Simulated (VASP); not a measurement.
# NaI (Pmma) in VASP: further runs, part 2 of 2

VASP 6.6.1.

## (3) Single point, LDA

The input, INCAR:

```
ALGO = Normal
EDIFF = 1E-6
ENCUT = 520
ISIF = 2
ISMEAR = 0
LASPH = T
LCHARG = F
LREAL = F
LWAVE = F
NBANDS = 22
NELM = 100
PREC = Accurate
SIGMA = 0.01
```

The input, KPOINTS:

```
k-points
0
Gamma
  6 8 4
```

The input, POSCAR:

```
NaI
1.0
    4.6648023539      0.0000000000      0.0000000000
    0.0000000000      4.0504801015      0.0000000000
    0.0000000000      0.0000000000      6.7514214507
Na I
2 2
Direct
    0.2500000000      0.5000000000      0.2500026475
    0.7500000000      0.5000000000      0.7499973525
    0.2500000000      0.0000000000      0.7500002778
    0.7500000000      0.0000000000      0.2499997222
```

Potentials or basis: VASP PAW LDA potentials, release 64 (Na_pv, I).

Started as:

```console
> cat potpaw_LDA.64/Na_pv/POTCAR potpaw_LDA.64/I/POTCAR > POTCAR
> mpirun -np 1 vasp_std > vasp.out
```

OUTCAR:

```text
EDIFF = 1E-6
   ENCUT = 520
   ISIF = 2
   ISMEAR = 0
   LASPH = T
   LREAL = F
   NELM = 100
   PREC = Accurate

 ion  position               nearest neighbor table
   1  0.250  0.500  0.250-   4 3.09   4 3.09   4 3.09   4 3.09
   2  0.750  0.500  0.750-   3 3.09   3 3.09   3 3.09   3 3.09
   3  0.250  0.000  0.750-   2 3.09   2 3.09   2 3.09   2 3.09
   4  0.750  0.000  0.250-   1 3.09   1 3.09   1 3.09   1 3.09

  LATTYP: Found a simple orthorhombic cell.
 ALAT       =     4.0504801015
 B/A-ratio  =     1.1516665277
 C/A-ratio  =     1.6668200513

  Lattice vectors:

 A1 = (   0.0000000000,  -4.0504801015,   0.0000000000)
 A2 = (   4.6648023539,   0.0000000000,   0.0000000000)
 A3 = (   0.0000000000,   0.0000000000,   6.7514214507)

Analysis of symmetry for initial positions (statically):
=====================================================================
 Subroutine PRICEL returns:
 Original cell was already a primitive cell.

 Routine SETGRP: Setting up the symmetry group for a
 simple orthorhombic supercell.

 Subroutine GETGRP returns: Found  8 space group operations
 (whereof  4 operations were pure point group operations)
 out of a pool of  8 trial point group operations.

The static configuration has the point symmetry C_2h.
 The point group associated with its full space group is D_2h.

Analysis of symmetry for dynamics (positions and initial velocities):
=====================================================================
 Subroutine PRICEL returns:
 Original cell was already a primitive cell.

 Routine SETGRP: Setting up the symmetry group for a
 simple orthorhombic supercell.

 Subroutine GETGRP returns: Found  8 space group operations
 (whereof  4 operations were pure point group operations)
[... 117 lines left out ...]
   PSTRESS=    0.0 pullay stress
   NELECT =      28.0000    total number of electrons
   NUPDOWN=      -1.0000    fix difference up-down
   EMIN   =  10.00;   EMAX   =-10.00  energy-range for DOS
   EFERMI =   0.00;   METHOD = LEGACY
   ISMEAR =     0;   SIGMA  =   0.01  broadening in eV -4-tet -1-fermi 0-gaus
   EFERMI_NEDOS =   21; number of points for ismear=-14 and -15
   IALGO  =     38    algorithm
   IMIX   =      4    mixing-type and parameters
     AMIX     =   0.40;   BMIX     =  1.00
     AMIX_MAG =   1.60;   BMIX_MAG =  1.00
  volume/ion in A,a.u.               =      31.89       215.21
  Fermi-wavevector in a.u.,A,eV,Ry     =   0.987527  1.866156 13.268544  0.975211
  Thomas-Fermi vector in A             =   2.118988
   LORBIT       =      0    0 simple, 1 ext, 2 COOP (PROOUT), +10 PAW based schemes
   GGA     = CA    functional components
   LHFCALC =     F    Hartree Fock is set to
   AEXX    =    0.0000 exact exchange contribution
   IVDW    =     0    specifies the selected vdW correction
   LEPSILON=     F    determine dielectric tensor
   LRPA    =     F    only Hartree local field effects (RPA)
 non-spin polarized calculation
 Gauss-broadening in eV      SIGMA  =   0.01
  energy-cutoff  :      520.00
  volume of cell :      127.57
 maximum number of plane-waves:      3465
 NGX is ok and might be reduce to    36
   NGX = 17   NGY = 15   NGZ = 25

 number of electron      27.9999994 magnetization

 Free energy of the ion-electron system (eV)
  ---------------------------------------------------
  ext. energy  EPLUGINS =         0.00000000
  ---------------------------------------------------
  free energy    TOTEN  =       -11.50147364 eV

  energy without entropy =      -11.50147364  energy(sigma->0) =      -11.50147364

 E-fermi :   2.0935     XC(G=0):  -8.3233

 val. band max:        2.0105049455   @ k =   0.0000   0.5000   0.0000
 cond. band min:       4.3079877267   @ k =   0.0000   0.0000   0.0000
 fundamental gap:      2.2974827812
 Fermi energy:         2.0934632170

 k-point     1 :       0.0000    0.0000    0.0000
  band No.  band energies     occupation
      1     -21.4609      2.00000
      2     -21.4520      2.00000
      3     -21.4329      2.00000
      4     -21.4291      2.00000
      5     -21.4273      2.00000
      6     -21.4260      2.00000
[... 589 lines left out ...]
     21       9.9401      0.00000
     22       9.9401      0.00000

 [... further k-points ...]
[... 5 lines left out ...]
  --------------------------------------------------------------------------------------
  -------------------------------------------------------------------------------------
  Total        0.0552561      0.0551604      0.0308763      0.0000000      0.0000000     -0.0000000
  in kB        0.6939939      0.6927927      0.3877944      0.0000000      0.0000000     -0.0000000
  external PRESSURE =       0.5915270 kB  Pullay stress =       0.0000000 kB

 VOLUME and BASIS-vectors are now :
 -----------------------------------------------------------------------------
  energy-cutoff  :      520.00
  volume of cell :      127.57
      direct lattice vectors                 reciprocal lattice vectors
     4.664802354  0.000000000  0.000000000     0.214371355  0.000000000  0.000000000
     0.000000000  4.050480101  0.000000000     0.000000000  0.246884314  0.000000000
     0.000000000  0.000000000  6.751421451     0.000000000  0.000000000  0.148116957

 POSITION                                       TOTAL-FORCE (eV/Angst)
 -----------------------------------------------------------------------------------
      1.16620      2.02524      1.68787         0.000000     -0.000000     -0.000003
      3.49860      2.02524      5.06355         0.000000      0.000000      0.000003
      1.16620      0.00000      5.06357        -0.000000     -0.000000     -0.000006
      3.49860      0.00000      1.68785         0.000000     -0.000000      0.000006
 -----------------------------------------------------------------------------------
    total drift:                                0.000000      0.000000     -0.000000

  FREE ENERGIE OF THE ION-ELECTRON SYSTEM (eV)
  ---------------------------------------------------
  free  energy   TOTEN  =       -11.5014736399 eV

  energy  without entropy=      -11.5014736399  energy(sigma->0) =      -11.50147364
```

stdout:

```text
POSCAR found type information on POSCAR NaI
 POSCAR found :  2 types and       4 ions
 scaLAPACK will be used
 LDA part: xc-table for (Slater(with rela. corr.)+CA(PZ))
 , standard interpolation
 POSCAR, INCAR and KPOINTS ok, starting setup
 FFT: planning ... GRIDC
 FFT: planning ... GRID_SOFT
 FFT: planning ... GRID
 WAVECAR not read
 entering main loop
```

Run time: 74 s. Hardware: 1 thread of AMD EPYC 7R13 (Zen 3), shared host; peak memory 0.24 GiB.

What came out:

```yaml
Free_energy: -11.5015 eV
Pressure: 0.1 GPa
Band_gap_on_the_k_mesh: 2.30 eV
```

Caveat: spin-orbit coupling is left out, which moves the levels of the heavy elements.

## (4) Relaxation of cell and atoms, LDA

The input, INCAR:

```
PREC = Accurate
ENCUT = 600
EDIFF = 1E-7
ISMEAR = 0
SIGMA = 0.02
LREAL = F
LASPH = T
NELM = 100
ALGO = Normal
ISIF = 3
LWAVE = F
LCHARG = F
IBRION = 2
NSW = 100
EDIFFG = -0.005
```

The input, KPOINTS:

```
regular mesh
0
Gamma
  6 8 4
```

The input, POSCAR:

```
NaI
1.0
    4.6586201684      0.0000000000      0.0000000000
    0.0000000000      4.0524331742      0.0000000000
    0.0000000000      0.0000000000      6.7645432177
Na I
2 2
Direct
    0.2500000000      0.5000000000      0.2508156874
    0.7500000000      0.5000000000      0.7491843126
    0.2500000000      0.0000000000      0.7499480922
    0.7500000000      0.0000000000      0.2500519078
```

Started as:

```console
> cat potpaw_LDA.64/Na_pv/POTCAR potpaw_LDA.64/I/POTCAR > POTCAR
> mpirun -np 1 vasp_std > vasp.out
```

Wall time 2.1 min (1 thread of AMD EPYC 7R13 (Zen 3), shared host); peak memory 0.28 GiB.

The run converged. Its results:

- Free energy: -11.5015 eV
- Relaxed volume: 31.96 Å³/atom
- Relaxed cell: a = 4.661 Å, b = 4.054 Å, c = 6.765 Å, α = 90.00°, β = 90.00°, γ = 90.00°
- Space group after relaxing (to 0.05 Å): Cmmm (No. 65)
- Energy gained by relaxing: 0.0 meV/atom
- Ionic steps: 2
- Pressure after relaxing: 0.0 GPa
- Band gap on the k mesh: 2.30 eV

Final structure:
```yaml
crystal:
  lattice:
    - [4.66116, 0.00000, 0.00000]
    - [0.00000, 4.05431, 0.00000]
    - [0.00000, 0.00000, 6.76464]
  atoms:
    - { symbol: Na, position: [0.25000, 0.50000, 0.25081] }
    - { symbol: Na, position: [0.75000, 0.50000, 0.74919] }
    - { symbol: I, position: [0.25000, 0.00000, 0.74994] }
    - { symbol: I, position: [0.75000, 0.00000, 0.25006] }
```

Levels at points of the mesh, in eV from the valence-band top:
| k point | band 11 | band 12 | band 13 | band 14 | band 15 | band 16 | band 17 | band 18 |
| --- | --- | --- | --- | --- | --- | --- | --- | --- |
| (0.00, 0.00, 0.00) | -1.08 | -0.95 | -0.40 | -0.30 | 2.30 | 3.27 | 5.28 | 6.31 |
| (0.50, 0.00, 0.00) | -1.89 | -1.89 | -0.63 | -0.63 | 4.89 | 4.89 | 6.49 | 6.49 |
| (0.00, 0.50, 0.00) | -2.48 | -1.69 | -0.84 | 0.00 | 3.11 | 4.55 | 4.74 | 5.61 |
| (0.50, 0.50, 0.00) | -2.26 | -2.26 | -1.38 | -1.38 | 3.67 | 3.67 | 4.66 | 4.66 |
| (0.00, 0.00, 0.50) | -1.61 | -1.60 | -0.69 | -0.69 | 3.75 | 3.76 | 4.98 | 4.99 |
| (0.50, 0.00, 0.50) | -0.89 | -0.89 | -0.62 | -0.62 | 4.04 | 4.04 | 6.16 | 6.16 |
| (0.00, 0.50, 0.50) | -1.44 | -1.44 | -1.30 | -1.30 | 4.36 | 4.36 | 5.43 | 5.43 |
| (0.50, 0.50, 0.50) | -2.77 | -2.77 | -0.52 | -0.52 | 2.79 | 2.79 | 5.92 | 5.92 |

Caveat: spin-orbit coupling is left out, which moves the levels of the heavy elements. A k mesh can miss the band edges.

## (5) Summary

| task | cell | cutoff (eV) | smearing | gap on the mesh (eV) | pressure (GPa) |
| --- | --- | --- | --- | --- | --- |
| single point | Pmma, 31.93 Å³/atom | 520 | gaussian 0.02 eV | 2.30 | 0.0 |
| single point | Cmmm, 31.89 Å³/atom | 520 | gaussian 0.01 eV | 2.30 | 0.1 |
| relaxation of cell and atoms | relaxed | 600 | gaussian 0.02 eV | 2.30 | 0.0 |

Alike in all rows: level LDA; potentials or basis VASP PAW LDA potentials, release 64 (Na_pv, I); no spin polarisation; k mesh 6 × 8 × 4.

Caveats: spin-orbit coupling is left out, which moves the levels of the heavy elements.

Absolute energies hang on the potentials; compare differences alone.
